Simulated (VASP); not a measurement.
## NiAgO2: structure and properties in VASP

Aim: relax NiAgO2 with optB86b-vdW + U, compute its properties on that cell and hold them against experiment. The steps: full relaxation (optB86b-vdW + U), second relaxation, single point with fields (optB86b-vdW + U), band structure (optB86b-vdW + U), density of states (optB86b-vdW + U), electric field gradients (optB86b-vdW + U) and independent-particle dielectric function (optB86b-vdW + U). The start is a computed cell from the Materials Project.

Calculated with VASP 6.6.1; optB86b-vdW, DFT+U (Ni d 5 eV), spin-polarised from a ferromagnetic start; plane waves and PAW (Ni, Ag, O).

**Measured values to reproduce.**

“Orbital degeneracy removed by charge order in triangular antiferromagnet AgNiO2” (2007, arxiv:0705.0668) reports for AgNiO2, 2H hexagonal, ideal undistorted subcell, by neutron powder diffraction (2H polytype powder, average structure, 300 K): lattice constant a (a0 of the ideal P6_3/mmc subcell) 2.93919 ± 5e-05 Å [averaged ideal subcell that ignores the charge-order distortion; the actual structure is …].

Most raw output is cut from this account.

### 1. Starting point

Before any relaxation, the start is as follows. It takes space group P6_3/mmc (No. 194, hexagonal). The conventional cell has a = 2.999 Å, b = 2.999 Å, c = 12.315 Å, α = 90.00°, β = 90.00°, γ = 120.00°. Nearest to Ni lie 6 O at 2.00 Å. Nearest to Ag lie 2 O at 2.07 Å. O has 3 Ni at 2.00 Å and 1 Ag at 2.07 Å nearest. Farther neighbours and most contacts between anions are not listed.

### 2. Full relaxation (optB86b-vdW + U)

Properties are meant for the cell that this level of theory prefers, so cell and atoms are relaxed first (ISIF = 3) until forces and stress are small; EDIFFG sets the threshold. optB86b-vdW pairs nonlocal correlation with a less repulsive exchange of B86b form. LUSE_VDW switches on a nonlocal correlation term for dispersion. A Hubbard U penalises fractional filling of the localised shell, which semilocal functionals favour.

Input file INCAR:

```
SYSTEM = NiAgO2
PREC = Accurate
ENCUT = 520
EDIFF = 1E-06
NELM = 100
ISMEAR = 0
SIGMA = 0.05
LREAL = .FALSE.
ALGO = Normal
GGA = MK
AGGAC = 0
LUSE_VDW = .TRUE.
PARAM1 = 0.1234
PARAM2 = 1
LASPH = .TRUE.
NBANDS = 47
ISPIN = 2
MAGMOM = 1 1 0 0 0 0 0 0
LDAU = .TRUE.
LDAUTYPE = 2
LDAUL = 2 -1 -1
LDAUU = 5 0 0
LDAUJ = 0 0 0
LDAUPRINT = 1
LMAXMIX = 4
LORBIT = 11
LWAVE = .FALSE.
LCHARG = .FALSE.
KPAR = 4
IBRION = 2
NSW = 60
ISIF = 3
EDIFFG = -0.01
```

Input file POSCAR:

```
NiAgO2
1.0
    2.9991629743      0.0000000000      0.0000000000
   -1.4995814871      2.5973513258      0.0000000000
    0.0000000000      0.0000000000     12.3151270000
Ni Ag O
2 2 4
Direct
    0.0000000000      0.0000000000      0.5000000000
    0.0000000000      0.0000000000      0.0000000000
    0.6666666700      0.3333333300      0.7500000000
    0.3333333300      0.6666666700      0.2500000000
    0.3333333300      0.6666666700      0.4180620000
    0.6666666700      0.3333333300      0.9180620000
    0.6666666700      0.3333333300      0.5819380000
    0.3333333300      0.6666666700      0.0819380000
```

Input file KPOINTS:

```
Automatic mesh
0
Gamma
7 7 2
0 0 0
```

PAW data sets: Ni, Ag and O (PBE family, release 64).

Command:

```
$ mpirun -np 4 vasp_std
```

The job ended after 15 min (4 MPI ranks of Intel Xeon Platinum 8259CL at 2.50GHz (Skylake/Cascade Lake), shared host; peak memory 2.6 GiB; 59 min of CPU time).

The magnetic state follows from one typed start and may not be the lowest. The k-mesh is coarse for a metal. The PAW data sets were made with PBE, which is usual practice but a small mismatch for other functionals. The run keeps the 24 symmetry operations of its start, so it cannot find a distortion of lower symmetry.

The steps of the relaxation:

```tsv
step	energy less that of the first step (eV)	largest force (eV/Å)	pressure (GPa)	volume (Å³)
1	0.0000	0.1917	-7.08	95.93
2	-0.0864	0.0155	4.16	88.77
3	-0.1158	0.0799	0.00	91.05
4	-0.1236	0.0630	0.00	90.76
5	-0.1236	0.0670	-0.01	90.75
6	-0.1242	0.0260	-0.06	90.72
7	-0.1243	0.0128	-0.11	90.70
8	-0.1243	0.0006	-0.10	90.71
```

```tsv
conventional cell, symmetrised	before	after	change
a (Å)	2.999	2.932	-2.2 %
b (Å)	2.999	2.932	-2.2 %
c (Å)	12.315	12.186	-1.0 %
volume (Å³/atom)	11.99	11.34	-5.4 %
```

The relaxed structure:

```cif
data_structure
_symmetry_space_group_name_H-M 'P 1'
_symmetry_Int_Tables_number 1
_cell_length_a 2.9318
_cell_length_b 2.9318
_cell_length_c 12.1861
_cell_angle_alpha 90.000
_cell_angle_beta 90.000
_cell_angle_gamma 120.000
_cell_volume 90.71
loop_
_atom_site_label
_atom_site_type_symbol
_atom_site_fract_x
_atom_site_fract_y
_atom_site_fract_z
_atom_site_occupancy
Ni1 Ni 0.00000 0.00000 0.50000 1
Ni2 Ni 0.00000 0.00000 0.00000 1
Ag3 Ag 0.66667 0.33333 0.75000 1
Ag4 Ag 0.33333 0.66667 0.25000 1
O5 O 0.33333 0.66667 0.41853 1
O6 O 0.66667 0.33333 0.91853 1
O7 O 0.66667 0.33333 0.58147 1
O8 O 0.33333 0.66667 0.08147 1
```

This step gave:

- electrons: 66
- bands: 47
- irreducible k points: 16
- symmetry operations: 24
- free energy (TOTEN): -19.56 eV
- energy at zero smearing: -19.56 eV
- Fermi energy: 5.662 eV
- pressure: -0.09556 GPa
- moment of the cell, from the last line of the log: 2 μB
- metallic: yes
- SCF cycles over all ionic steps: 75

Spin moment in the PAW sphere by atom:

```tsv
atom	spin moment in the PAW sphere (μB)
Ni1	1.29
Ni2	1.29
Ag3	-0.08
Ag4	-0.08
O5	-0.10
O6	-0.10
O7	-0.10
O8	-0.10
```

It ends with a largest force of 0.001 eV/Å and a pressure of -0.10 GPa.

### 3. Second relaxation

A relaxation keeps the plane waves of the cell it began with, so it is repeated from the new cell, on a basis made for it. The mesh changes with the cell too.

INCAR is that of step 2.

Input file POSCAR:

```
NiAgO2
1.0
    2.9317951339      0.0000000000      0.0000000000
   -1.4658975669      2.5390090646      0.0000000000
    0.0000000000      0.0000000000     12.1860535087
Ni Ag O
2 2 4
Direct
    0.0000000000      0.0000000000      0.5000000000
    0.0000000000      0.0000000000      0.0000000000
    0.6666666700      0.3333333300      0.7500000000
    0.3333333300      0.6666666700      0.2500000000
    0.3333333300      0.6666666700      0.4185300564
    0.6666666700      0.3333333300      0.9185300564
    0.6666666700      0.3333333300      0.5814699436
    0.3333333300      0.6666666700      0.0814699436
```

Input file KPOINTS:

```
Automatic mesh
0
Gamma
8 8 2
0 0 0
```

Command:

```
$ mpirun -np 4 vasp_std
```

Wall time 4.5 min (4 MPI ranks); peak memory 2.6 GiB.

Little changed from the start: no atom moved by 0.005 Å and no cell edge by 0.1 %.

Numbers from this step:

```
irreducible k points            : 20
free energy (TOTEN)             : -19.57 eV
energy at zero smearing         : -19.57 eV
Fermi energy                    : 5.712 eV
pressure                        : -0.002499 GPa
SCF cycles over all ionic steps : 24
```

It ends with a largest force of 0.008 eV/Å and a pressure of 0.00 GPa. The volume moved by only 0.09 %, so the volume is settled.

### 4. Single point with fields (optB86b-vdW + U)

The relaxed cell gets a fresh self-consistent run, on a basis set for its own volume, to fix the density and to check the remaining stress.

INCAR, as its differences from that of step 3:

```diff
@@ -27,7 +27,5 @@
 LWAVE = .FALSE.
-LCHARG = .FALSE.
-KPAR = 4
-IBRION = 2
-NSW = 60
-ISIF = 3
-EDIFFG = -0.01
+LCHARG = .TRUE.
+ISIF = 2
+LELF = .TRUE.
+LVHAR = .TRUE.
```

Input file POSCAR:

```
NiAgO2
1.0
    2.9308697717      0.0000000000      0.0000000000
   -1.4654348858      2.5382076775      0.0000000000
    0.0000000000      0.0000000000     12.1828271387
Ni Ag O
2 2 4
Direct
    0.0000000000      0.0000000000      0.5000000000
    0.0000000000      0.0000000000      0.0000000000
    0.6666666700      0.3333333300      0.7500000000
    0.3333333300      0.6666666700      0.2500000000
    0.3333333300      0.6666666700      0.4183611925
    0.6666666700      0.3333333300      0.9183611925
    0.6666666700      0.3333333300      0.5816388075
    0.3333333300      0.6666666700      0.0816388075
```

KPOINTS is that of step 3.

Command:

```
$ mpirun -np 4 vasp_std
```

Run time: 93 s. Hardware: 4 MPI ranks; peak memory 1.2 GiB.

With spin, VASP writes an ELF for each channel.

Numbers from this step:

```yaml
electronic_steps: 17
bands: 48
pressure: 0.02309 GPa
moment_of_the_cell_from_the_last_line_of_the_log: 2.000 μB
```

Valence electrons inside each PAW sphere by angular momentum. Sphere charges, by row:

```tsv
atom	s (e)	p (e)	d (e)	tot (e)
Ni1	0.412	0.587	8.275	9.274
Ni2	0.412	0.587	8.275	9.274
Ag3	0.418	0.308	9.125	9.851
Ag4	0.418	0.308	9.125	9.851
O5	1.564	3.391	0	4.955
O6	1.564	3.391	0	4.955
O7	1.564	3.391	0	4.955
O8	1.564	3.391	0	4.955
```

Spin density in the ac plane at fractional y = 0.333, with atoms of Ag and O within 0.2 Å of it.

Ten even steps from '0' (-0.14 e/Å³) to '9' (0.05 e/Å³), each cell a mean:
```
777777766676667
677776652232256
777777654212456
777777777767777
777777766434667
677776654212456
677776665313566
777777776656677
777777766666667
677776652000256
777777654565456
787787766676667
789987777777777
666666777777777
766667777777777
777777777777777
777777777777777
666666677777776
666666777777777
777777777777777
777777777777777
666666777777777
777777777777777
789987777777777
```
Columns run along a (2.9 Å), rows up along c (12.2 Å). Atoms in or near the plane, at fractional coordinates: Ag at (0.67, 0.75), O at (0.67, 0.92), O at (0.67, 0.58).

Electrostatic potential energy in the ac plane at fractional y = 0.333, with atoms of Ag and O within 0.2 Å of it. With pseudopotentials it is smooth inside the atoms' cores, unlike the true potential.

Values in eV, 24 rows by 15 columns, each cell a mean:
```
 -2  -4  -6  -6  -4  -2  -1  -1  -7 -15 -18 -15  -7  -1   0
  1   2   1   1   2   1   0 -15 -44 -51 -48 -51 -44 -14   0
  4   4   4   4   4   4   2  -6 -27 -40 -43 -40 -27  -6   2
  3   4   4   4   4   3   2   0  -3  -6  -8  -6  -3   0   2
 -1   2   2   2   2  -1  -9 -21 -33 -39 -41 -39 -33 -21  -9
-10   0   1   1   0 -10 -28 -46 -54 -54 -54 -54 -54 -46 -28
 -6   0   1   1   0  -7 -22 -39 -50 -53 -54 -53 -50 -39 -22
  1   3   3   3   3   1  -2  -9 -17 -23 -25 -23 -17  -9  -2
  4   4   5   5   4   4   3   1  -4 -12 -15 -12  -4   1   3
  3   4   4   4   4   3   1 -13 -43 -51 -49 -51 -43 -13   1
  0   0  -1  -1   0   0   0  -8 -31 -44 -45 -44 -31  -8   0
 -3  -7  -8  -9  -7  -3  -1   0   1  -1  -2  -1   1   0   0
 -2  -5  -7  -7  -5  -2   0   2   3   4   4   4   3   2   1
  2   0  -1  -1   0   1   3   4   4   5   5   5   4   4   3
  4   3   2   2   3   4   5   5   5   5   5   5   5   5   4
  3   3   3   3   3   3   4   4   4   5   5   5   4   4   4
 -1  -3  -5  -5  -3  -1   1   2   3   3   3   3   3   2   1
-10 -17 -21 -21 -17 -10  -3   0   1   2   2   2   1   0  -3
 -7 -13 -16 -16 -12  -6  -1   1   2   3   3   3   2   1  -1
  1   0   0   0   0   1   2   3   3   4   4   4   3   3   2
  4   3   3   3   3   4   4   5   5   5   5   5   5   5   4
  3   2   1   1   2   3   4   5   5   5   5   5   5   5   4
  0  -2  -3  -3  -2   0   2   3   4   4   4   4   4   3   2
 -3  -7  -9  -9  -7  -3   0   1   2   3   3   3   2   1   0
```
Columns run along a (2.9 Å; values clipped at the 3rd and 97th percentile), rows up along c (12.2 Å). Atoms in or near the plane, at fractional coordinates: Ag at (0.67, 0.75), O at (0.67, 0.92), O at (0.67, 0.58).

ELF of up spins in the ac plane at fractional y = 0.333, with atoms of Ag and O within 0.2 Å of it. It is the smooth field of the valence electrons, not physical close to the nuclei.

Ten even steps from '0' (0.00) to '9' (0.82), each cell a mean:
```
111111368888863
411114899757998
410014799888997
100001234555432
211112221111122
321123310000013
321123320000023
110011222222222
210012467888764
510015899767998
311113699878996
112211135666531
122221100000001
456654210000012
456654210000012
122221100000001
222222111111111
333333221111122
333333221111122
112211111000111
233332100000001
567765310000013
334433210000012
122221111121111
```
Columns run along a (2.9 Å), rows up along c (12.2 Å). Atoms in or near the plane, at fractional coordinates: Ag at (0.67, 0.75), O at (0.67, 0.92), O at (0.67, 0.58).

In this run the pressure is 0.02 GPa, small enough to go on.

### 5. Band structure (optB86b-vdW + U)

The mesh alone shows little of the dispersion and can miss band extrema, so KPOINTS_OPT adds a path through the symmetry points after the self-consistent cycle.

INCAR, as its differences from that of step 4:

```diff
@@ -15,5 +15,5 @@
 LASPH = .TRUE.
-NBANDS = 47
+NBANDS = 59
 ISPIN = 2
-MAGMOM = 1 1 0 0 0 0 0 0
+MAGMOM = 1.298 1.298 -0.091 -0.091 -0.096 -0.096 -0.096 -0.096
 LDAU = .TRUE.
@@ -27,5 +27,3 @@
 LWAVE = .FALSE.
-LCHARG = .TRUE.
-ISIF = 2
-LELF = .TRUE.
-LVHAR = .TRUE.
+LCHARG = .FALSE.
+KPAR = 4
```

POSCAR is that of step 4.

KPOINTS is that of step 4.

Input file KPOINTS_OPT:

```
Line mode
12
Line-mode
Reciprocal
  0.00000000   0.00000000   0.00000000 GAMMA
  0.50000000   0.00000000   0.00000000 M

  0.50000000   0.00000000   0.00000000 M
  0.33333333   0.33333333   0.00000000 K

  0.33333333   0.33333333   0.00000000 K
  0.00000000   0.00000000   0.00000000 GAMMA

  0.00000000   0.00000000   0.00000000 GAMMA
  0.00000000   0.00000000   0.50000000 A

  0.00000000   0.00000000   0.50000000 A
  0.50000000   0.00000000   0.50000000 L

  0.50000000   0.00000000   0.50000000 L
  0.33333333   0.33333333   0.50000000 H

  0.33333333   0.33333333   0.50000000 H
  0.00000000   0.00000000   0.50000000 A

  0.50000000   0.00000000   0.50000000 L
  0.50000000   0.00000000   0.00000000 M

  0.33333333   0.33333333   0.00000000 K
  0.33333333   0.33333333   0.50000000 H
```

Command:

```
$ mpirun -np 4 vasp_std
```

The job ended after 5.6 min (4 MPI ranks; peak memory 2.7 GiB; 20 min of CPU time).

Spin-orbit coupling is off here; it would split degenerate levels.

This step gave:

| Property | Result |
| --- | --- |
| bands | 59 |
| pressure | 0.01481 GPa |

Spin up. The electronic bands at the labelled points (eV, zero at the Fermi level; # counts the bands kept):

```tsv
point	#26	#27	#28	#29	#30	#31	#32	#33
Γ	-1.47	-0.93	-0.93	0.36	0.36	0.64	0.64	1.98
0.45 of the way	-1.70	-1.57	-1.17	-1.03	-0.37	0.19	0.51	2.62
M	-2.17	-1.97	-0.47	-0.43	0.23	0.48	0.58	2.94
0.45 of the way	-2.02	-1.87	-0.75	-0.33	0.04	0.22	0.44	3.81
K	-1.96	-1.53	-1.53	-0.21	-0.21	0.23	0.23	6.26
0.55 of the way	-1.82	-1.73	-1.41	-0.73	-0.31	-0.18	0.22	2.83
Γ	-1.47	-0.93	-0.93	0.36	0.36	0.64	0.64	1.98
0.55 of the way	-1.38	-1.03	-1.03	0.42	0.42	0.60	0.60	2.18
A	-1.20	-1.20	-1.20	0.52	0.52	0.52	0.52	2.59
0.45 of the way	-1.88	-1.44	-1.44	-0.63	-0.63	0.37	0.37	3.00
L	-2.33	-1.57	-1.57	0.28	0.28	0.42	0.42	3.01
0.55 of the way	-2.24	-1.29	-1.29	-0.21	-0.21	0.36	0.36	4.21
H	-2.28	-1.23	-1.23	-0.54	-0.54	0.37	0.37	6.32
0.45 of the way	-1.93	-1.57	-1.57	-0.48	-0.48	-0.18	-0.18	3.21
A	-1.20	-1.20	-1.20	0.52	0.52	0.52	0.52	2.59
jump to L	-2.33	-1.57	-1.57	0.28	0.28	0.42	0.42	3.01
0.45 of the way	-2.09	-2.02	-1.04	0.01	0.30	0.42	0.52	2.97
M	-2.17	-1.97	-0.47	-0.43	0.23	0.48	0.58	2.94
jump to K	-1.96	-1.53	-1.53	-0.21	-0.21	0.23	0.23	6.26
0.45 of the way	-2.03	-1.41	-1.41	-0.35	-0.35	0.30	0.30	6.28
H	-2.28	-1.23	-1.23	-0.54	-0.54	0.37	0.37	6.32
```

Of the projections kept (Ni, Ag, O), the largest for each band there; the rest of the weight can lie on other orbitals:

```tsv
point	#26	#27	#28	#29	#30	#31	#32	#33
Γ	O 0.94	O 0.75	O 0.75	O 0.60	O 0.60	O 0.58	O 0.58	Ag 0.52
M	O 0.59	O 0.51	Ag 0.70	O 0.53	O 0.61	Ag 0.45	O 0.60	Ag 0.83
K	O 0.51	Ni 0.44	Ni 0.44	O 0.54	O 0.54	O 0.42	O 0.42	Ag 0.91
Γ	O 0.94	O 0.75	O 0.75	O 0.60	O 0.60	O 0.58	O 0.58	Ag 0.52
A	O 0.83	O 0.83	O 0.83	O 0.59	O 0.59	O 0.59	O 0.59	Ag 0.49
L	O 0.56	O 0.36	O 0.36	Ag 0.43	Ag 0.43	O 0.60	O 0.60	Ag 0.82
```

Spin down. Electronic bands along the path, in eV, zero at the Fermi level; v1 is the highest filled band, c1 the lowest empty one:

```tsv
point	v4	v3	v2	v1	c1	c2	c3	c4
Γ	-1.65	-1.65	-1.09	-1.09	1.94	3.07	3.07	3.18
0.45 of the way	-1.98	-1.65	-1.40	-1.18	1.82	2.61	2.61	3.02
M	-2.08	-2.07	-0.59	-0.44	2.60	2.82	3.05	3.07
0.45 of the way	-2.03	-1.76	-0.61	-0.47	2.75	2.79	2.86	2.99
K	-1.93	-1.93	-0.59	-0.59	2.73	2.73	2.86	2.86
0.55 of the way	-1.94	-1.67	-1.56	-1.20	1.96	2.20	2.71	2.97
Γ	-1.65	-1.65	-1.09	-1.09	1.94	3.07	3.07	3.18
0.55 of the way	-1.50	-1.50	-1.16	-1.16	2.13	2.98	3.09	3.09
A	-1.31	-1.31	-1.31	-1.31	2.52	2.52	3.13	3.13
0.45 of the way	-1.66	-1.66	-1.38	-1.38	2.06	2.06	3.08	3.08
L	-2.13	-2.13	-0.49	-0.49	2.70	2.70	3.11	3.11
0.55 of the way	-1.94	-1.94	-0.54	-0.54	2.78	2.78	2.87	2.87
H	-2.05	-2.05	-0.59	-0.59	2.72	2.72	2.86	2.86
0.45 of the way	-1.64	-1.64	-1.48	-1.48	2.06	2.06	2.79	2.79
A	-1.31	-1.31	-1.31	-1.31	2.52	2.52	3.13	3.13
jump to L	-2.13	-2.13	-0.49	-0.49	2.70	2.70	3.11	3.11
0.45 of the way	-2.11	-2.09	-0.55	-0.45	2.63	2.77	3.07	3.09
M	-2.08	-2.07	-0.59	-0.44	2.60	2.82	3.05	3.07
jump to K	-1.93	-1.93	-0.59	-0.59	2.73	2.73	2.86	2.86
0.45 of the way	-1.96	-1.96	-0.59	-0.59	2.73	2.73	2.86	2.86
H	-2.05	-2.05	-0.59	-0.59	2.72	2.72	2.86	2.86
```

Of the projections kept (Ni, Ag, O), the largest for each band there; the rest of the weight can lie on other orbitals:

```tsv
point	v4	v3	v2	v1	c1	c2	c3	c4
Γ	O 0.95	O 0.95	O 0.74	O 0.74	Ag 0.51	Ni 0.73	Ni 0.73	Ni 0.71
M	O 0.49	Ni 0.69	Ag 0.69	Ag 0.55	Ni 0.66	Ni 0.82	Ni 0.76	Ag 0.82
K	Ni 0.66	Ni 0.66	Ag 0.58	Ag 0.58	Ni 0.80	Ni 0.80	Ni 0.80	Ni 0.80
Γ	O 0.95	O 0.95	O 0.74	O 0.74	Ag 0.51	Ni 0.73	Ni 0.73	Ni 0.71
A	O 0.77	O 0.77	O 0.77	O 0.77	Ag 0.49	Ag 0.49	Ni 0.72	Ni 0.72
L	Ni 0.58	Ni 0.58	Ag 0.61	Ag 0.61	Ni 0.70	Ni 0.70	Ag 0.52	Ag 0.52
```

There is no gap at this level.

### 6. Density of states (optB86b-vdW + U)

A density of states needs more k-points than a total energy; ISMEAR = -5 takes tetrahedra, and LORBIT projects the states on the PAW spheres. The mesh is finer than in the run before.

INCAR, as its differences from that of step 5:

```diff
@@ -5,3 +5,3 @@
 NELM = 100
-ISMEAR = 0
+ISMEAR = -5
 SIGMA = 0.05
@@ -29 +29,2 @@
 KPAR = 4
+NEDOS = 2001
```

POSCAR is that of step 5.

Input file KPOINTS:

```
Automatic mesh
0
Gamma
11 11 3
0 0 0
```

Command:

```
$ mpirun -np 4 vasp_std
```

Wall time 3.6 min (4 MPI ranks); peak memory 3 GiB; 13 min of CPU time.

With tetrahedra the forces and stress of a metal are not exact derivatives of the energy.

Numbers from this step:

- electronic steps: 16
- irreducible k points: 32
- Fermi energy: 5.691 eV
- pressure: 0.05442 GPa
- DOS at the Fermi level: 2.691 states/eV/cell

The density of states has structure finer than the step of the table below, so its rows give means over 1 eV, whole bins alone (the curve runs from -12.0 to 6.32 eV). Peaks (eV: height): total down -2.7: 7.93, -2.5: 10.1, -2.1: 9.31, 2.8: 7.64; total up -6.1: 9.61, -4.1: 9.60, -3.9: 11.2, -3.5: 10.2; Ni d up -6.1: 4.72, -4.1: 3.19, -3.9: 4.80, -3.6: 3.57; Ni d down -2.5: 5.09, -2.1: 3.41, 2.8: 5.44, 3.0: 4.35; Ag d up -4.9: 3.37, -4.2: 4.24, -3.9: 4.94, -3.5: 5.86.

States under -12.0 eV and over 6.3 eV are left out. Density of states against energy, zero at the Fermi level; means over each step; 7 of 17 lines; values in states/eV/cell:

```tsv
energy (eV)	total down	total up	Ni d up	Ni d down	Ag d up	Ag d down	O p up
-9	0	0	0	0	0	0	0
-8	5.1e-4	0.00426	9.2e-4	8.6e-5	6.1e-4	8.4e-5	0.00143
-7	1.37	2.10	0.653	0.231	0.266	0.237	0.647
-6	2.44	4.49	2.04	0.417	0.416	0.413	1.22
-5	4.28	3.76	1.02	0.523	1.43	1.92	0.565
-4	5.98	7.24	2.85	1.18	3.05	2.58	0.583
-3	6.48	5.68	1.55	2.21	2.52	2.51	0.807
-2	5.56	3.37	0.581	2.13	0.732	0.838	1.36
-1	1.84	2.01	0.365	0.247	0.433	0.609	0.790
0	0.123	3.31	0.919	0.0182	0.356	0.0591	1.51
1	0	0.130	0.0393	0	0.00949	0	0.0679
2	1.36	0.0634	0.00124	0.670	0.0172	0.129	0.0148
3	3.38	1.35	0.0348	2.09	0.243	0.110	0.341
4	1.09	0.435	0.00709	0.230	0.0504	0.114	0.0619
5	0.172	0.156	0.00132	0.00695	0.0188	0.0194	0.0125
```

[end of part 1 of 2]

[Lines on the potential files, build, host, timing and source positions are cut from VASP's logs without a mark.]

[Logs are printed without paths, hosts, clocks, repeated set-up lines and the standing remarks that a program may print on its own settings, such as how far it seeks lower states.]

[Hosts, paths, dates, database ids (printed as entryN), source tags and the programs' standing remarks are cut or masked in the printed files.]

[A measured line is paired with the nearest computed mode of its activity, which favours agreement.]

[In band tables of VASP the shares of atoms and orbitals are scaled to a sum of 1 inside the atoms' spheres.]
